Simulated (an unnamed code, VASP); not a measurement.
## Li2O: VASP beside the unnamed code

One calculation is typed for both programs; each brings its own data sets and cutoff. How far apart do they land?

Calculated with the unnamed code; plane waves, with VASP 6.6.1 beside it; relaxation of cell and atoms at PBE.

## 1. The structure

The structure is cubic, space group Fm-3m (No. 225). The conventional cell has a = 4.620 Å, b = 4.620 Å, c = 4.620 Å, α = 90.00°, β = 90.00°, γ = 90.00°. Li has 4 O at 2.00 Å nearest. Nearest to O lie 8 Li at 2.00 Å. Farther neighbours and most contacts between anions are not listed.

## 2. The unnamed code: relaxation of cell and atoms, PBE

The unnamed code runs on its default PAW (the set named soft_2) files.

The relaxed volume is the usual yardstick between codes: its relative difference is about their pressure difference at one cell divided by the bulk modulus.

Input file input.yaml:

```yaml
crystal:
  lattice:
    - [0.0, 2.31, 2.31]
    - [2.31, 0.0, 2.31]
    - [2.31, 2.31, 0.0]
  atoms:
    - { symbol: Li, position: [0.25, 0.25, 0.25] }
    - { symbol: Li, position: [0.75, 0.75, 0.75] }
    - { symbol: O, position: [0.0, 0.0, 0.0] }
hamiltonian:
  xc: pbe
  pseudopotentials: { kind: paw }
kpoints:
  mp_grid: { grid: [8, 8, 8] }
scf:
  occupations: { method: fermi_dirac, width: 0.05 }
relax:
  f_tol: 0.01
  max_steps: 60
  cell: { stress_tol: 0.05 }
output:
  forces: true
  stress: true
  write_density: true
  write_potential: true
  elf: true
  volumetric_format: npy
```

Launch:

```sh
> dft run input.yaml --threads 4 --pin off --max-ram 9216MiB --backend cpu --events-out ev --progress --plain --runs-dir out
```

Numbers of over 12 decimals in the logs are rounded to 6 here.

Log:

```text
Engine: dft, x86_64-unknown-linux-gnu
Pseudopotentials: kind: paw
Pseudopotential: Li, paw, valence charge 3, recommended cutoff 420 eV (normal), Li.paw
Pseudopotential: O, paw, valence charge 6, recommended cutoff 420 eV (normal), O.paw
Functional definition: PBE
  parameter kappa = 0.804
  parameter beta = 0.066725
  exchange = pbe_x(kappa = kappa, mu = beta*pi^2/3)
  correlation = pbe_c(beta = beta)
Crystal: 3 atoms, lattice volume = 24.653 Å³
Basis set: ecut = 420 eV, 531 PW (Γ), exchange–correlation on 48×48×48 points (8 copies of the dense FFT grid, shifted against one another)
Bands: 10, of which v1, the nominal top of the filled ones, is band 6 counted from 1 (5 counted from 0)
Symmetry: 48 space group operations
Space group: Fm-3m (ITA 225), of the structure as read, at distance tolerance 2.9e-5 Å
k-points: 29 of 512
Non-local potential: Li, projectors of the file, l = 0: 3, l = 1: 2, l = 2: 1
Non-local potential: O, projectors of the file, l = 0: 2, l = 1: 2, l = 2: 1
PAW form: soft (Blöchl's): semilocal exchange-correlation on the pseudo side does not see the compensation charge
PAW one-centre angular grid: Li, 110 points (default); XC on 64 Gauss nodes
PAW one-centre angular grid: O, 110 points (default); XC on 64 Gauss nodes
Initial density: superposition of atomic densities (neutral atoms: chi_scale 0, normalization atom), corrected by the library's trained network
Initial wavefunctions: pseudopotential atomic-orbital guess
Functional: x = pbe(κ = 0.804, μ = 0.219515), c = pbe(β = 0.066725)
SCF iter   1: F=—  HF=-979.862703 eV  |F-HF|=—  |Δ(HF+E_count)|=         —  Δρ=5.02e-4  dr2=1.10e-5  ethr=1.77e-3  ⟨swp⟩=5.2  Hψ=1630  notcnv=0
preconditioner: auto → none  [insulator: Δε(μ)=4.987 eV  Ē_g=15.915 eV  σ=0.050 eV  W_gap=1.00  n_scr=8 (ndim 8)  ℏωp=21.2 eV  f_vac=0.000  D(μ)=0.00/eV (n_scr^D=0)  ε∞_Penn≈2.8]
SCF iter   2: F=—  HF=-979.862681 eV  |F-HF|=—  |Δ(HF+E_count)|=   2.12e-5  Δρ=5.94e-4  dr2=6.77e-5  ethr=9.15e-8  ⟨swp⟩=2.4  Hψ=689  notcnv=0
SCF iter   3: F=—  HF=-979.862686 eV  |F-HF|=—  |Δ(HF+E_count)|=   4.82e-6  Δρ=2.74e-4  dr2=1.44e-5  ethr=9.15e-8  ⟨swp⟩=2.0  Hψ=406  notcnv=0
SCF iter   4: F=—  HF=-979.862693 eV  |F-HF|=—  |Δ(HF+E_count)|=   7.12e-6  Δρ=4.13e-5  dr2=1.96e-7  ethr=9.15e-8  ⟨swp⟩=2.0  Hψ=406  notcnv=0
iter 5 did not close the SCF: its close was put off for the readings that it lacked (scf_convergence_deferred on its scf_iter line)
SCF iter   5: F=-979.862693 eV  HF=-979.862693 eV  |F-HF|=1.61e-8  |Δ(HF+E_count)|=   2.11e-8  Δρ=1.09e-5  dr2=2.14e-8  ethr=1.64e-9  ⟨swp⟩=1.9  Hψ=354  notcnv=0
SCF iter   6: F=-979.862693 eV  HF=-979.862693 eV  |F-HF|=1.78e-9  |Δ(HF+E_count)|=   3.86e-9  Δρ=3.40e-6  dr2=2.28e-9  ethr=1.79e-10  ⟨swp⟩=4.3  Hψ=1175  notcnv=0
SCF 1 converged in 6 iterations: F = -979.862693 eV  dr2 = 2.28e-9
  greatest PAW one-centre occupation: 1.000 electrons in one spin orbital (limit 2), on the Li atom at site 1 (counted from 0), in its partial waves of l = 0
relax step   1: F+E_penalty+E_count = -979.86269323 eV  Δ(F+E_penalty+E_count) = +0.000e0 eV  max|allowed force component| = 1.850e-17 eV/Å  Δτ_max = 0.0000 Å  P = +0.319 GPa  Ω = 24.653 Å³  (6 SCF iters, dr2 threshold 1.00e-7 eV, accepted)
[...]
relax step   2: F+E_penalty+E_count = -979.86265124 eV  Δ(F+E_penalty+E_count) = +4.200e-5 eV  max|allowed force component| = 1.480e-16 eV/Å  Δτ_max = 0.0000 Å  P = +0.211 GPa  Ω = 24.684 Å³  energy of the carried Pulay correction = -9.341e-5 eV  (6 SCF iters, dr2 threshold 2.54e-7 eV, accepted)
[...]
relax step   3: F+E_penalty+E_count = -979.86250803 eV  Δ(F+E_penalty+E_count) = +1.432e-4 eV  max|allowed force component| = 1.172e-16 eV/Å  Δτ_max = 0.0000 Å  P = +0.000 GPa  Ω = 24.745 Å³  energy of the carried Pulay correction = -2.769e-4 eV  (6 SCF iters, dr2 threshold 1.11e-7 eV, accepted)
[...]
relax step   4: F+E_penalty+E_count = -979.86276136 eV  Δ(F+E_penalty+E_count) = -2.533e-4 eV  max|allowed force component| = 6.168e-17 eV/Å  Δτ_max = 0.0000 Å  P = +0.019 GPa  Ω = 24.745 Å³  stress off target by 1.88e-2 GPa  SCF on the basis re-selected at this cell (its energy is not comparable with the rows above)  (6 SCF iters)
basis re-selected at this cell: Δ(F+E_penalty+E_count) = -2.533e-4 eV, ΔP = +0.018 GPa vs the last step (what re-selecting the basis moved, of the pressure what is left beyond the Pulay correction that the steps carried, after the strain that the cell walked since its last selection, with what the two solves' SCF thresholds leave and, on support functions, any second-order correction that the steps lacked; it is no m [...]
SCF converged after 6 iterations
Free energy (F): -979.862761 eV
Harris-Foulkes:  -979.862761 eV  (|F-HF|=2.27e-13)
Internal energy: -979.862761 eV  (E = F + TS)
E sigma→0 (E₀):  -979.862761 eV
Fermi energy:    5.424142 eV
--- Per-component energies (eV) ---
  E_band       = -174.049009
  E_kinetic    = 222.564132
  E_local      = -569.040884  (includes V_loc(G=0)·N_el)
  E_nonlocal   = -18.099264
  E_hartree    = 188.209769
  E_xc         = -97.536658
  E_vxc        = -124.821568  (∫ρ·V_xc dr)
  E_paw        = -200.209966  (= ΣΔE_a)
  E_vpaw       = -61.073602  (= ΣTr[D̂ρ^β])
  E_aug_tail   = 0.002613  (compensation charges beyond the density's cutoff)
  E_ewald      = -505.752503
  E_smearing   = -0.000000  (= −TS)
  E_closure    = -0.000000  (closes the sum)
  Σ components = -979.862761   (vs F -979.862761, Δ=0.00e0)
--- Forces (eV/Å), atoms counted from 1 ---
  atom   1  Li    -0.00000000    -0.00000000    -0.00000000
  atom   2  Li     0.00000000     0.00000000     0.00000000
  atom   3  O     -0.00000000     0.00000000    -0.00000000
  max |Σ_I F_I| component: 3.70e-17 eV/Å
--- Stress (GPa, compression-positive) ---
        0.018847      -0.000000      -0.000000
       -0.000000       0.018847      -0.000000
       -0.000000      -0.000000       0.018847
  P = ⅓ Tr σ = 0.0188 GPa (0.188 kbar)
--- Band table (eV; the first three rows and the last of 29) ---
  k-point 0: bands = ["-40.0615", "-39.7360", "-12.5328", "2.9027", "2.9027", "2.9027", "8.1395", "14.8235", "14.8235", "14.8235"]
  k-point 1: bands = ["-40.0471", "-39.7466", "-12.5030", "2.3942", "2.8320", "2.8320", "8.5583", "14.8375", "15.0375", "15.0375"]
  k-point 2: bands = ["-40.0072", "-39.7776", "-12.4274", "1.3576", "2.6694", "2.6694", "9.5589", "14.6029", "15.2963", "15.2963"]
  k-point 28: bands = ["-39.8812", "-39.8812", "-12.2523", "1.0947", "1.4206", "1.4206", "10.0703", "13.3027", "16.9638", "16.9638"]
--- Relaxed structure (3 steps of the walk, 3 accepted, 1 SCFs on fresh bases) ---
  F+E_penalty+E_count = -979.86276136 eV   max|allowed force component| = 6.168e-17 eV/Å   (the final SCF, on the basis selected at the relaxed cell)
  cell:  # Å, volume = 24.7451 Å³
    - [0, 2.312880, 2.312880]
    - [2.312880, 0, 2.312880]
    - [2.312880, 2.312880, 0]
  atoms:
    - { symbol: Li, position: [0.25, 0.25, 0.25] }
    - { symbol: Li, position: [0.75, 0.75, 0.75] }
    - { symbol: O, position: [0, 0, 0] }
```

Run time: 1.5 s. Hardware: 4 threads of Intel Xeon at 2.80GHz (Skylake/Cascade Lake), shared host; peak memory 0.35 GiB.

## 3. VASP: relaxation of cell and atoms, PBE

The same cell, functional, mesh and smearing now go to VASP, with its own data sets and cutoff.

Lines of VASP's logs that name or quote its potential files are left out.

Input file INCAR:

```
SYSTEM = Li2O
PREC = Accurate
ENCUT = 700
EDIFF = 1E-06
NELM = 100
ISMEAR = -1
SIGMA = 0.05
LREAL = .FALSE.
ALGO = Normal
GGA = PE
NBANDS = 12
LORBIT = 11
LWAVE = .FALSE.
LCHARG = .FALSE.
KPAR = 2
IBRION = 2
NSW = 60
ISIF = 3
EDIFFG = -0.01
```

Input file POSCAR:

```
Li2O
1.0
    0.0000000000      2.3100000000      2.3100000000
    2.3100000000      0.0000000000      2.3100000000
    2.3100000000      2.3100000000      0.0000000000
Li O
2 1
Direct
    0.2500000000      0.2500000000      0.2500000000
    0.7500000000      0.7500000000      0.7500000000
    0.0000000000      0.0000000000      0.0000000000
```

Input file KPOINTS:

```
Automatic mesh
0
Gamma
8 8 8
0 0 0
```

PAW data sets: Li_sv and O (PBE family, release 64).

Launch:

```sh
> mpirun -np 2 vasp_std
```

Log:

```text
[banner, memory and clock lines left out]
running    2 mpi-ranks, on    1 nodes
 distrk:  each k-point on    1 cores,    2 groups
 distr:  one band on    1 cores,    1 groups

 POSCAR found type information on POSCAR LiO
 POSCAR found :  2 types and       3 ions
 LDA part: xc-table for (Slater+PW92), standard interpolation
 POSCAR, INCAR and KPOINTS ok, starting setup
 FFT: planning ... GRIDC
 FFT: planning ... GRID_SOFT
 FFT: planning ... GRID
 WAVECAR not read
 entering main loop
       N       E                     dE             d eps       ncg     rms          rms(c)
DAV:   1     0.545171631976E+02    0.54517E+02   -0.69505E+03   696   0.132E+03
DAV:   2    -0.979529166735E+01   -0.64312E+02   -0.61582E+02   832   0.261E+02
DAV:   3    -0.160838609510E+02   -0.62886E+01   -0.62408E+01  1284   0.603E+01
DAV:   4    -0.161295371810E+02   -0.45676E-01   -0.45668E-01   812   0.720E+00
DAV:   5    -0.161301641427E+02   -0.62696E-03   -0.62695E-03   904   0.534E-01    0.748E+00
DAV:   6    -0.143915486756E+02    0.17386E+01   -0.88168E+00   716   0.165E+01    0.287E+00
DAV:   7    -0.143576180810E+02    0.33931E-01   -0.20195E-01   796   0.331E+00    0.149E+00
DAV:   8    -0.143564209554E+02    0.11971E-02   -0.64922E-02   852   0.271E+00    0.405E-01
DAV:   9    -0.143547580646E+02    0.16629E-02   -0.58304E-03   812   0.681E-01    0.119E-01
DAV:  10    -0.143552290518E+02   -0.47099E-03   -0.92595E-04   756   0.223E-01    0.464E-02
DAV:  11    -0.143552131831E+02    0.15869E-04   -0.35883E-05   904   0.674E-02    0.118E-02
DAV:  12    -0.143552151145E+02   -0.19314E-05   -0.61198E-06   844   0.230E-02    0.509E-03
DAV:  13    -0.143552149649E+02    0.14960E-06   -0.15786E-06   772   0.116E-02
   1 F= -.14355215E+02 E0= -.14355215E+02  d E =-.143552E+02
 curvature:   0.00 expect dE= 0.000E+00 dE for cont linesearch  0.000E+00
 trial: gam= 0.00000 g(F)=  0.110E-47 g(S)=  0.312E-04 ort = 0.000E+00 (trialstep = 0.100E+01)
 search vector abs. value=  0.312E-04
 reached required accuracy - stopping structural energy minimisation
```

OUTCAR, selected parts (step 3):

```text
ion  position               nearest neighbor table
   1  0.250  0.250  0.250-   3 2.00   3 2.00   3 2.00   3 2.00   2 2.31   2 2.31   2 2.31   2 2.31
                             2 2.31   2 2.31
   2  0.750  0.750  0.750-   3 2.00   3 2.00   3 2.00   3 2.00   1 2.31   1 2.31   1 2.31   1 2.31
                             1 2.31   1 2.31
   3  0.000  0.000  0.000-   2 2.00   2 2.00   2 2.00   1 2.00   2 2.00   1 2.00   1 2.00   1 2.00

  LATTYP: Found a face centered cubic cell.
 ALAT       =     4.6200000000

 Subroutine GETGRP returns: Found 48 space group operations
 (whereof 48 operations were pure point group operations)

The static configuration has the point symmetry O_h .

 Found     29 irreducible k-points:

   k-points           NKPTS =     29   k-points in BZ     NKDIM =     29   number of bands    NBANDS=     12

   dimension x,y,z NGX =    28 NGY =   28 NGZ =   28
   dimension x,y,z NGXF=    56 NGYF=   56 NGZF=   56

   ENCUT  =  700.0 eV  51.45 Ry    7.17 a.u.   7.05  7.05  7.05*2*pi/ulx,y,z

   NELECT =      12.0000    total number of electrons

 k-points in reciprocal lattice and weights: Automatic mesh
   0.00000000  0.00000000  0.00000000       0.002
   0.12500000  0.00000000  0.00000000       0.016
   0.25000000  0.00000000  0.00000000       0.016
   0.37500000  0.00000000  0.00000000       0.016
   0.50000000  0.00000000  0.00000000       0.008
   0.12500000  0.12500000  0.00000000       0.012
   0.25000000  0.12500000  0.00000000       0.047
   0.37500000  0.12500000  0.00000000       0.047
   0.50000000  0.12500000  0.00000000       0.047
[...]
-0.37500000  0.50000000  0.12500000       0.023
  -0.25000000  0.50000000  0.25000000       0.012

 average (electrostatic) potential at core
       1 -60.5630       2 -60.5630       3 -71.0271

 E-fermi :   2.4370

 k-point     1 :       0.0000    0.0000    0.0000
  band No.  band energies     occupation
    ...
      2     -41.3231      2.00000
      3     -14.1141      2.00000
      4       1.3334      2.00000
      5       1.3334      2.00000
      6       1.3334      2.00000
      7       6.6049      0.00000
      8      13.2681      0.00000
      9      13.2681      0.00000
     10      13.2681      0.00000
     11      20.3299      0.00000
    ...

 k-point     2 :       0.1250    0.0000    0.0000
  band No.  band energies     occupation
    ...
      2     -41.3337      2.00000
      3     -14.0840      2.00000
      4       0.8231      2.00000
      5       1.2617      2.00000
      6       1.2617      2.00000
      7       7.0215      0.00000
      8      13.2853      0.00000
      9      13.4831      0.00000
     10      13.4831      0.00000
     11      18.9810      0.00000
    ...

 k-point     3 :       0.2500    0.0000    0.0000
  band No.  band energies     occupation
    ...
      2     -41.3649      2.00000
      3     -14.0075      2.00000
      4      -0.2186      2.00000
      5       1.0983      2.00000
      6       1.0983      2.00000
      7       8.0187      0.00000
      8      13.0574      0.00000
      9      13.7413      0.00000
     10      13.7413      0.00000
     11      18.1267      0.00000
    ...

  Total       -0.0254142     -0.0254142     -0.0254142      0.0000000     -0.0000000      0.0000000
  in kB       -1.6516594     -1.6516594     -1.6516594      0.0000000     -0.0000000      0.0000000
  external PRESSURE =      -1.6516594 kB  Pullay stress =       0.0000000 kB

  energy-cutoff  :      700.00
  volume of cell :       24.65
      direct lattice vectors                 reciprocal lattice vectors
     0.000000000  2.310000000  2.310000000    -0.216450216  0.216450216  0.216450216
     2.310000000  0.000000000  2.310000000     0.216450216 -0.216450216  0.216450216
     2.310000000  2.310000000  0.000000000     0.216450216  0.216450216 -0.216450216

 POSITION                                       TOTAL-FORCE (eV/Angst)
 -----------------------------------------------------------------------------------
      1.15500      1.15500      1.15500        -0.000000     -0.000000     -0.000000
      3.46500      3.46500      3.46500         0.000000      0.000000      0.000000
      0.00000      0.00000      0.00000         0.000000      0.000000      0.000000
 -----------------------------------------------------------------------------------
    total drift:                                0.000000      0.000000      0.000000

  FREE ENERGIE OF THE ION-ELECTRON SYSTEM (eV)
  ---------------------------------------------------
  free  energy   TOTEN  =       -14.3552149649 eV

  energy  without entropy=      -14.3552149649  energy(sigma->0) =      -14.35521496

 reached required accuracy - stopping structural energy minimisation

 total charge
# of ion       s       p       d       tot
------------------------------------------
    1        2.036   0.082   0.000   2.118
    2        2.036   0.082   0.000   2.118
    3        1.530   3.502   0.000   5.032
--------------------------------------------------
tot          5.602   3.667   0.000   9.269

[... 3 further parts left out ...]
```

CONTCAR:

```
Li2O
   1.00000000000000
     0.0000000000000000    2.3100000000000001    2.3100000000000001
     2.3100000000000001    0.0000000000000000    2.3100000000000001
     2.3100000000000001    2.3100000000000001    0.0000000000000000
  Li              O
     2     1
Direct
     0.2500000000000000    0.2500000000000000    0.2500000000000000
     0.7500000000000000    0.7500000000000000    0.7500000000000000
     0.0000000000000000    0.0000000000000000    0.0000000000000000
```

## 4. Differences

Known differences besides the potentials themselves: both relaxations stop at a tolerance, which leaves soft axes loose, and VASP keeps its plane-wave basis; the cutoff is 420 eV in the unnamed code and 700 eV in VASP; VASP leaves aspherical gradient terms in its spheres out (LASPH is not set), the unnamed code keeps them; the unnamed code adds a Pulay correction to the stress that steers its cell, VASP none. Total energies have different zeros and are not compared.

The two programs side by side:

| quantity | unnamed code | VASP | difference |
| --- | --- | --- | --- |
| volume (Å³) | 24.75 | 24.65 | +0.37 % |
| edge a after relaxation, in the typed setting (Å) | 3.271 | 3.267 | +0.13 % |

The walks stopped with 0.02 GPa left in the unnamed code and -0.17 GPa in VASP; each walk ends within a tolerance, so the volume difference is uncertain by about these residues over the bulk modulus, most in soft cells.

## 5. Outcome

```json
{
 "difference in volume (relaxation of cell and atoms, PBE)": "0.37 %"
}
```

What this shows: The difference in volume is 0.37 % (relaxation of cell and atoms, PBE), within the 1.2 % picked in this series as the mark of a large difference, as far as the stopping tolerances let one tell. Such differences can come from data sets, numerical settings and the points named under the comparisons, not from the functional's error against experiment.

[Lines on the potential files, build, host, timing and source positions are cut from VASP's logs without a mark.]

[Logs are printed without paths, hosts, clocks, repeated set-up lines and the standing remarks that a program may print on its own settings, such as how far it seeks lower states.]

[Hosts, paths, dates, database ids (printed as entryN), source tags and the programs' standing remarks are cut or masked in the printed files.]
